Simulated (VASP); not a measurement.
# Lattice of CuBiSeO across functionals and dispersion corrections, part 3 of 3

How close do the usual functionals, with and without dispersion, come to the cell of CuBiSeO? The start is a computed cell from the Materials Project.

VASP 6.6.1, plane waves and PAW; the level of theory is named at each step.

So far. Step 3 (Relaxation with r2SCAN): It ends at 17.34 Å³/atom, -1.9 % from the start, with -0.04 GPa left. The conventional cell has a = 3.923 and c = 9.017 Å. Step 4 (Relaxation with r2SCAN + rVV10): It ends at 17.10 Å³/atom, -3.3 % from the start, with 0.02 GPa left. The conventional cell has a = 3.909 and c = 8.952 Å. Against plain r2SCAN, the dispersion term moves a by -0.3 % and c by -0.7 %.

## 5. Relaxation with r2SCAN + D4

This step: r2SCAN with D4; plane waves and PAW (Cu, Bi_d, Se, O) (VASP 6.6.1).

A dispersion term adds the long-range attraction that semilocal functionals lack. D4 lets the coefficients depend on atomic charges too.

INCAR reads:

```
SYSTEM = CuBiSeO
PREC = Accurate
ENCUT = 560
EDIFF = 1E-06
NELM = 100
ISMEAR = -1
SIGMA = 0.05
LREAL = .FALSE.
ALGO = Normal
METAGGA = R2SCAN
IVDW = 13
VDW_S6 = 1
VDW_S8 = 0.6018749
VDW_A1 = 0.51559235
VDW_A2 = 5.77342911
LASPH = .TRUE.
NBANDS = 47
LORBIT = 11
LWAVE = .FALSE.
LCHARG = .FALSE.
KPAR = 4
NCORE = 2
IBRION = 2
NSW = 60
ISIF = 3
EDIFFG = -0.01
```

POSCAR reads:

```
CuBiSeO
1.0
    3.9497130000      0.0000000000      0.0000000000
    0.0000000000      3.9497130000      0.0000000000
    0.0000000000      0.0000000000      9.0675050000
Cu Bi Se O
2 2 2 2
Direct
    0.0000000000      0.0000000000      0.5000000000
    0.5000000000      0.5000000000      0.5000000000
    0.0000000000      0.5000000000      0.8601790000
    0.5000000000      0.0000000000      0.1398210000
    0.5000000000      0.0000000000      0.6728240000
    0.0000000000      0.5000000000      0.3271760000
    0.5000000000      0.5000000000      0.0000000000
    0.0000000000      0.0000000000      0.0000000000
```

KPOINTS reads:

```
Automatic mesh
0
Gamma
5 5 2
0 0 0
```

PAW data sets: Cu, Bi_d, Se and O (PBE family, release 64).

On the command line:

```console
$ mpirun -np 8 vasp_std
```

Log:

```text
[... set-up lines as in an earlier step ...]
 entering main loop
       N       E                     dE             d eps       ncg     rms          rms(c)
[... 16 cycles as in an earlier step ...]
   1 F= -.18619808E+03 E0= -.18619784E+03  d E =-.186198E+03
[... from here on, the cycles between the ionic steps are left out ...]
   2 F= -.18620864E+03 E0= -.18620850E+03  d E =-.105627E-01
   3 F= -.18624146E+03 E0= -.18624128E+03  d E =-.433813E-01
   4 F= -.18624427E+03 E0= -.18624416E+03  d E =-.281239E-02
   5 F= -.18624481E+03 E0= -.18624472E+03  d E =-.334469E-02
   6 F= -.18624504E+03 E0= -.18624495E+03  d E =-.230475E-03
   7 F= -.18624510E+03 E0= -.18624501E+03  d E =-.295086E-03
   8 F= -.18624519E+03 E0= -.18624509E+03  d E =-.864369E-04
 trial-energy change:   -0.000086  1 .order   -0.000096   -0.000237    0.000045
 step:   0.6987(harm=  0.7268)  dis= 0.00113  next Energy=  -186.245192 (dE=-0.908E-04)
 reached required accuracy - stopping structural energy minimisation
```

Wall time 4 min (8 MPI ranks of Intel Xeon Platinum 8259CL at 2.50GHz (Skylake/Cascade Lake), shared host); peak memory 1.8 GiB; 32 min of CPU time.

From OUTCAR (step 5):

```text
  Edisp (eV):   -1.19628

  Total      -0.03600    -0.03600    -0.07287     0.00000     0.00000     0.00000
  in kB      -0.42169    -0.42169    -0.85350     0.00000     0.00000     0.00000
  external pressure =       -0.57 kB  Pullay stress =        0.00 kB

 POSITION                                       TOTAL-FORCE (eV/Angst)
 -----------------------------------------------------------------------------------
      3.90944      0.00000      4.47476         0.000000      0.000000      0.000000
      1.95472      1.95472      4.47476        -0.000000      0.000000      0.000000
      3.90944      1.95472      7.69085         0.000000      0.000000      0.007780
      1.95472      0.00000      1.25868        -0.000000     -0.000000     -0.007780
      1.95472      0.00000      6.02869        -0.000000     -0.000000     -0.006354
      0.00000      1.95472      2.92084         0.000000      0.000000      0.006354
      1.95472      1.95472      0.00000         0.000000     -0.000000      0.000000
      3.90944      0.00000      0.00000         0.000000      0.000000      0.000000
 -----------------------------------------------------------------------------------
    total drift:                                0.000000     -0.000000      0.000000

  FREE ENERGIE OF THE ION-ELECTRON SYSTEM (eV)
  ---------------------------------------------------
  free  energy   TOTEN  =      -186.2451874343 eV

  energy  without entropy=     -186.2450018124  energy(sigma->0) =     -186.24509462

[... 2 parts as in an earlier step ...]

[... 2 further parts left out ...]
[key lines of the parts left out:]
E-fermi :   7.4392
```

Relaxation path:

```csv
step,energy less that of the first step (eV),largest force (eV/Å),pressure (GPa),volume (Å³)
1,0.0000,0.2533,-3.25,141.46
2,-0.0106,0.6121,2.88,134.24
3,-0.0434,0.1939,-0.14,137.52
4,-0.0462,0.0663,-0.09,137.10
5,-0.0467,0.0287,-0.03,136.82
6,-0.0470,0.0181,0.07,136.70
7,-0.0470,0.0110,0.12,136.63
8,-0.0471,0.0078,-0.06,136.78
```

```
conventional cell, symmetrised  before  after  change
                         a (Å)   3.950  3.909  -1.0 %
                         b (Å)   3.950  3.909  -1.0 %
                         c (Å)   9.068  8.950  -1.3 %
              volume (Å³/atom)   17.68  17.10  -3.3 %
```

Final coordinates:

```
Cu Bi Se O
1.0
     3.90944    0.00000    0.00000
     0.00000    3.90944    0.00000
     0.00000    0.00000    8.94953
Cu Bi Se O
2 2 2 2
Direct
  0.00000 0.00000 0.50000
  0.50000 0.50000 0.50000
  0.00000 0.50000 0.85936
  0.50000 0.00000 0.14064
  0.50000 0.00000 0.67363
  0.00000 0.50000 0.32637
  0.50000 0.50000 0.00000
  0.00000 0.00000 0.00000
```

It ends at 17.10 Å³/atom, -3.3 % from the start, with -0.06 GPa left. The conventional cell has a = 3.909 and c = 8.950 Å. Against plain r2SCAN, the dispersion term moves a by -0.3 % and c by -0.7 %.

## 6. Relaxation with optB86b-vdW

This step: optB86b-vdW; plane waves and PAW (Cu, Bi_d, Se, O) (VASP 6.6.1).

optB86b-vdW pairs nonlocal correlation with a less repulsive exchange of B86b form.

INCAR, as its differences from that of step 5:

```diff
@@ -9,8 +9,7 @@
 ALGO = Normal
-METAGGA = R2SCAN
-IVDW = 13
-VDW_S6 = 1
-VDW_S8 = 0.6018749
-VDW_A1 = 0.51559235
-VDW_A2 = 5.77342911
+GGA = MK
+AGGAC = 0
+LUSE_VDW = .TRUE.
+PARAM1 = 0.1234
+PARAM2 = 1
 LASPH = .TRUE.
```

POSCAR is that of step 5.

KPOINTS is that of step 5.

On the command line:

```console
$ mpirun -np 8 vasp_std
```

Log:

```text
[banner, memory and clock lines left out]
running    8 mpi-ranks, on    1 nodes
[...]
[... a notice as in an earlier step ...]

 [... a notice as in an earlier step ...]

 LDA part: xc-table for (Slater+PW92), standard interpolation
 POSCAR, INCAR and KPOINTS ok, starting setup
[...]
entering main loop
       N       E                     dE             d eps       ncg     rms          rms(c)
DAV:   1     0.938518248159E+03    0.93852E+03   -0.37009E+04  1128   0.218E+03
DAV:   2     0.143483526645E+03   -0.79503E+03   -0.76575E+03  1135   0.569E+02
DAV:   3    -0.114959415285E+02   -0.15498E+03   -0.14814E+03  1482   0.243E+02
DAV:   4    -0.242641211185E+02   -0.12768E+02   -0.12564E+02  1529   0.700E+01
[...]
DAV:  14    -0.193213834886E+02   -0.69429E-05   -0.10764E-04  1620   0.864E-02    0.129E-02
DAV:  15    -0.193213814051E+02    0.20835E-05   -0.10106E-05  1537   0.237E-02    0.301E-03
DAV:  16    -0.193213815967E+02   -0.19160E-06   -0.15120E-06   824   0.106E-02
   1 F= -.19321382E+02 E0= -.19319236E+02  d E =-.193214E+02
[... from here on, the cycles between the ionic steps are left out ...]
   2 F= -.19330776E+02 E0= -.19329339E+02  d E =-.939459E-02
   3 F= -.19332376E+02 E0= -.19330771E+02  d E =-.109948E-01
   4 F= -.19337140E+02 E0= -.19336093E+02  d E =-.476399E-02
   5 F= -.19338069E+02 E0= -.19337382E+02  d E =-.569306E-02
   6 F= -.19338159E+02 E0= -.19337407E+02  d E =-.578228E-02
   7 F= -.19338734E+02 E0= -.19337915E+02  d E =-.575000E-03
   8 F= -.19338860E+02 E0= -.19337965E+02  d E =-.701714E-03
   9 F= -.19338876E+02 E0= -.19337999E+02  d E =-.717263E-03
  10 F= -.19338936E+02 E0= -.19338011E+02  d E =-.604482E-04
  11 F= -.19338980E+02 E0= -.19338072E+02  d E =-.104139E-03
  12 F= -.19338980E+02 E0= -.19338075E+02  d E =-.103608E-03
  13 F= -.19338980E+02 E0= -.19338073E+02  d E =-.103977E-03
  14 F= -.19338980E+02 E0= -.19338072E+02  d E =-.104148E-03
  15 F= -.19339003E+02 E0= -.19338115E+02  d E =-.229859E-04
 trial-energy change:   -0.000023  1 .order   -0.000037   -0.000072   -0.000002
 step:   1.2011(harm=  1.2011)  dis= 0.00094  next Energy=   -19.339017 (dE=-0.369E-04)
 reached required accuracy - stopping structural energy minimisation
```

Run time: 9.3 min. Hardware: 8 MPI ranks; peak memory 3.3 GiB; 74 min of CPU time.

Parts of OUTCAR (step 6):

```text
  Total        0.0573192      0.0573192      0.0089149      0.0000000      0.0000000      0.0000000
  in kB        0.6632636      0.6632636      0.1031573      0.0000000      0.0000000      0.0000000
  external PRESSURE =       0.4765615 kB  Pullay stress =       0.0000000 kB

 POSITION                                       TOTAL-FORCE (eV/Angst)
 -----------------------------------------------------------------------------------
     -0.00000      0.00000      4.48220        -0.000000     -0.000000      0.000000
      1.96504      1.96504      4.48220        -0.000000     -0.000000      0.000000
     -0.00000      1.96504      7.69530         0.000000     -0.000000     -0.008537
      1.96504      0.00000      1.26909        -0.000000     -0.000000      0.008537
      1.96504      0.00000      6.05747        -0.000000     -0.000000      0.000248
      3.93009      1.96504      2.90693         0.000000     -0.000000     -0.000248
      1.96504      1.96504      0.00000         0.000000      0.000000      0.000000
      0.00000      0.00000      0.00000        -0.000000     -0.000000      0.000000
 -----------------------------------------------------------------------------------
    total drift:                                0.000000      0.000000      0.000000

  FREE ENERGIE OF THE ION-ELECTRON SYSTEM (eV)
  ---------------------------------------------------
  free  energy   TOTEN  =       -19.3390031104 eV

  energy  without entropy=      -19.3372271879  energy(sigma->0) =      -19.33811515

[... 2 parts as in an earlier step ...]

[... 2 further parts left out ...]
[key lines of the parts left out:]
E-fermi :   7.1131
```

It ends at 17.31 Å³/atom, -2.1 % from the start, with 0.05 GPa left. The conventional cell has a = 3.930 and c = 8.964 Å.

## 7. Relaxation with rev-vdW-DF2

This step: rev-vdW-DF2; plane waves and PAW (Cu, Bi_d, Se, O) (VASP 6.6.1).

rev-vdW-DF2 revises the exchange of vdW-DF2 for solids.

INCAR, as its differences from that of step 6:

```diff
@@ -13,3 +13,4 @@
 PARAM1 = 0.1234
-PARAM2 = 1
+PARAM2 = 0.711357
+ZAB_VDW = -1.8867
 LASPH = .TRUE.
```

POSCAR is that of step 6.

KPOINTS is that of step 6.

On the command line:

```console
$ mpirun -np 8 vasp_std
```

Log:

```text
[... set-up lines as in an earlier step ...]
 entering main loop
       N       E                     dE             d eps       ncg     rms          rms(c)
DAV:   1     0.936879493241E+03    0.93688E+03   -0.37012E+04  1128   0.218E+03
DAV:   2     0.141725587936E+03   -0.79515E+03   -0.76587E+03  1135   0.569E+02
DAV:   3    -0.133717756193E+02   -0.15510E+03   -0.14817E+03  1474   0.243E+02
DAV:   4    -0.262268957025E+02   -0.12855E+02   -0.12637E+02  1513   0.702E+01
[...]
DAV:  14    -0.212415109302E+02   -0.62644E-05   -0.99154E-05  1610   0.813E-02    0.129E-02
DAV:  15    -0.212415085910E+02    0.23392E-05   -0.93933E-06  1544   0.239E-02    0.294E-03
DAV:  16    -0.212415087525E+02   -0.16153E-06   -0.15095E-06   816   0.107E-02
   1 F= -.21241509E+02 E0= -.21239232E+02  d E =-.212415E+02
[... from here on, the cycles between the ionic steps are left out ...]
   2 F= -.21247572E+02 E0= -.21245896E+02  d E =-.606328E-02
   3 F= -.21248191E+02 E0= -.21246392E+02  d E =-.668196E-02
   4 F= -.21251518E+02 E0= -.21250245E+02  d E =-.332768E-02
   5 F= -.21252178E+02 E0= -.21251197E+02  d E =-.398702E-02
   6 F= -.21252555E+02 E0= -.21251498E+02  d E =-.376830E-03
   7 F= -.21252658E+02 E0= -.21251531E+02  d E =-.480392E-03
   8 F= -.21252656E+02 E0= -.21251520E+02  d E =-.478319E-03
   9 F= -.21252657E+02 E0= -.21251526E+02  d E =-.479657E-03
  10 F= -.21252652E+02 E0= -.21251488E+02  d E =0.559488E-05
  11 F= -.21252686E+02 E0= -.21251540E+02  d E =-.289690E-04
  12 F= -.21252686E+02 E0= -.21251541E+02  d E =-.285047E-04
[...]
reached required accuracy - stopping structural energy minimisation
```

It took 7.7 min on 8 MPI ranks; peak memory 3.3 GiB; 61 min of CPU time.

From OUTCAR (step 7):

```text
  Total        0.0137636      0.0137636     -0.0170818      0.0000000      0.0000000      0.0000000
  in kB        0.1584329      0.1584329     -0.1966288      0.0000000      0.0000000      0.0000000
  external PRESSURE =       0.0400790 kB  Pullay stress =       0.0000000 kB

 POSITION                                       TOTAL-FORCE (eV/Angst)
 -----------------------------------------------------------------------------------
     -0.00000     -0.00000      4.49433         0.000000     -0.000000      0.000000
      1.96753      1.96753      4.49433        -0.000000     -0.000000      0.000000
     -0.00000      1.96753      7.71990         0.000000      0.000000     -0.006910
      1.96753     -0.00000      1.26875        -0.000000     -0.000000      0.006910
      1.96753     -0.00000      6.07121         0.000000      0.000000     -0.004734
     -0.00000      1.96753      2.91744        -0.000000     -0.000000      0.004734
      1.96753      1.96753      0.00000         0.000000     -0.000000      0.000000
      0.00000      0.00000      0.00000         0.000000      0.000000      0.000000
 -----------------------------------------------------------------------------------
    total drift:                                0.000000      0.000000      0.000000

  FREE ENERGIE OF THE ION-ELECTRON SYSTEM (eV)
  ---------------------------------------------------
  free  energy   TOTEN  =       -21.2526858940 eV

  energy  without entropy=      -21.2503964969  energy(sigma->0) =      -21.25154120

[... 2 parts as in an earlier step ...]

[... 2 further parts left out ...]
[key lines of the parts left out:]
E-fermi :   7.0250
```

It ends at 17.40 Å³/atom, -1.6 % from the start, with 0.00 GPa left. The conventional cell has a = 3.935 and c = 8.989 Å.

## 8. The cells as a table

This step: relaxed cells at several levels; plane waves and PAW (VASP 6.6.1).

This step runs nothing: it gathers the runs above.

Lengths are those of the conventional cell; cost is the wall time of each run, as given at its step, times its ranks, without the set-up around it. Results by level, by row:

```
         level  volume (Å³/atom)  change from the start (%)  a (Å)  c (Å)  cost (core minutes)
           LDA             16.47                       -6.9  3.867  8.809                 17.6
        r2SCAN             17.34                       -1.9  3.923  9.017                 26.8
r2SCAN + rVV10              17.1                       -3.3  3.909  8.952                 75.2
   r2SCAN + D4              17.1                       -3.3  3.909   8.95                   32
   optB86b-vdW             17.31                       -2.1   3.93  8.964                 74.1
   rev-vdW-DF2              17.4                       -1.6  3.935  8.989                 61.6
```

## 9. What came out

* volume, LDA: 16.47 Å³/atom
* volume, r2SCAN: 17.34 Å³/atom
* volume, r2SCAN + rVV10: 17.10 Å³/atom
* volume, r2SCAN + D4: 17.10 Å³/atom
* volume, optB86b-vdW: 17.31 Å³/atom
* volume, rev-vdW-DF2: 17.40 Å³/atom

In words: For CuBiSeO the levels give volumes between 16.47 Å³/atom (LDA) and 17.40 Å³/atom (rev-vdW-DF2), a spread of 5.7 %, while the cost of the finished runs spans a factor of 4.3. Within 1 % of experiment on every length: r2SCAN, r2SCAN + rVV10, r2SCAN + D4, optB86b-vdW and rev-vdW-DF2. The nearest, optB86b-vdW, took 2.8 times the core time of r2SCAN and lowers the largest miss from 0.96 to 0.37 %. Thermal and zero-point expansion, often some tenths of a per cent in length, bear on this order: with the measured lengths lowered by an assumed 0.4 % the nearest becomes r2SCAN + D4. The costs hold the number of ionic steps as well as the price of the functional. Adding rVV10 to r2SCAN changes the volume by -1.4 % (a by -0.3 % and c by -0.7 %). Adding D4 to r2SCAN changes the volume by -1.4 % (a by -0.3 % and c by -0.7 %). Within 0.02 Å all end in space group P4/nmm; the runs can't lower the symmetry of the start. Spin-orbit coupling is left out. Each is a single relaxation on the plane waves of the start cell, so larger changes of volume carry a basis-set error that was not tested here.

Calculation against experiment:

| quantity | measured | LDA | r2SCAN | r2SCAN + rVV10 | r2SCAN + D4 | optB86b-vdW | rev-vdW-DF2 |
| --- | --- | --- | --- | --- | --- | --- | --- |
| lattice constant a (Å) | 3.928 | 3.867 (-1.6 %) | 3.923 (-0.1 %) | 3.909 (-0.5 %) | 3.909 (-0.5 %) | 3.930 (+0.1 %) | 3.935 (+0.2 %) |
| lattice constant c (Å) | 8.931 | 8.809 (-1.4 %) | 9.017 (+1.0 %) | 8.952 (+0.2 %) | 8.950 (+0.2 %) | 8.964 (+0.4 %) | 8.989 (+0.6 %) |

Measured values from arxiv:2304.00110 (2023).

**Verdict.** For the lattice constant a, of the levels listed nearest comes optB86b-vdW (+0.1 %, good agreement) and farthest LDA (-1.6 %, a clear miss). For the lattice constant c, of the levels listed nearest comes r2SCAN + D4 (+0.2 %, good agreement) and farthest LDA (-1.4 %, fair agreement). The grades are ours: good and fair within 0.7 and 1.5 % for the lattice constant a and 0.8 and 2 % for the lattice constant c. For lattice constants the calculation has a static lattice, without zero-point motion or thermal expansion (measured at up to 298 K).

[Lines on the potential files, build, host, timing and source positions are cut from VASP's logs without a mark.]

[Logs are printed without paths, hosts, clocks, repeated set-up lines and the standing remarks that a program may print on its own settings, such as how far it seeks lower states.]

[Hosts, paths, dates, database ids (printed as entryN), source tags and the programs' standing remarks are cut or masked in the printed files.]

[A measured line is paired with the nearest computed mode of its activity, which favours agreement.]

[In band tables of VASP the shares of atoms and orbitals are scaled to a sum of 1 inside the atoms' spheres.]
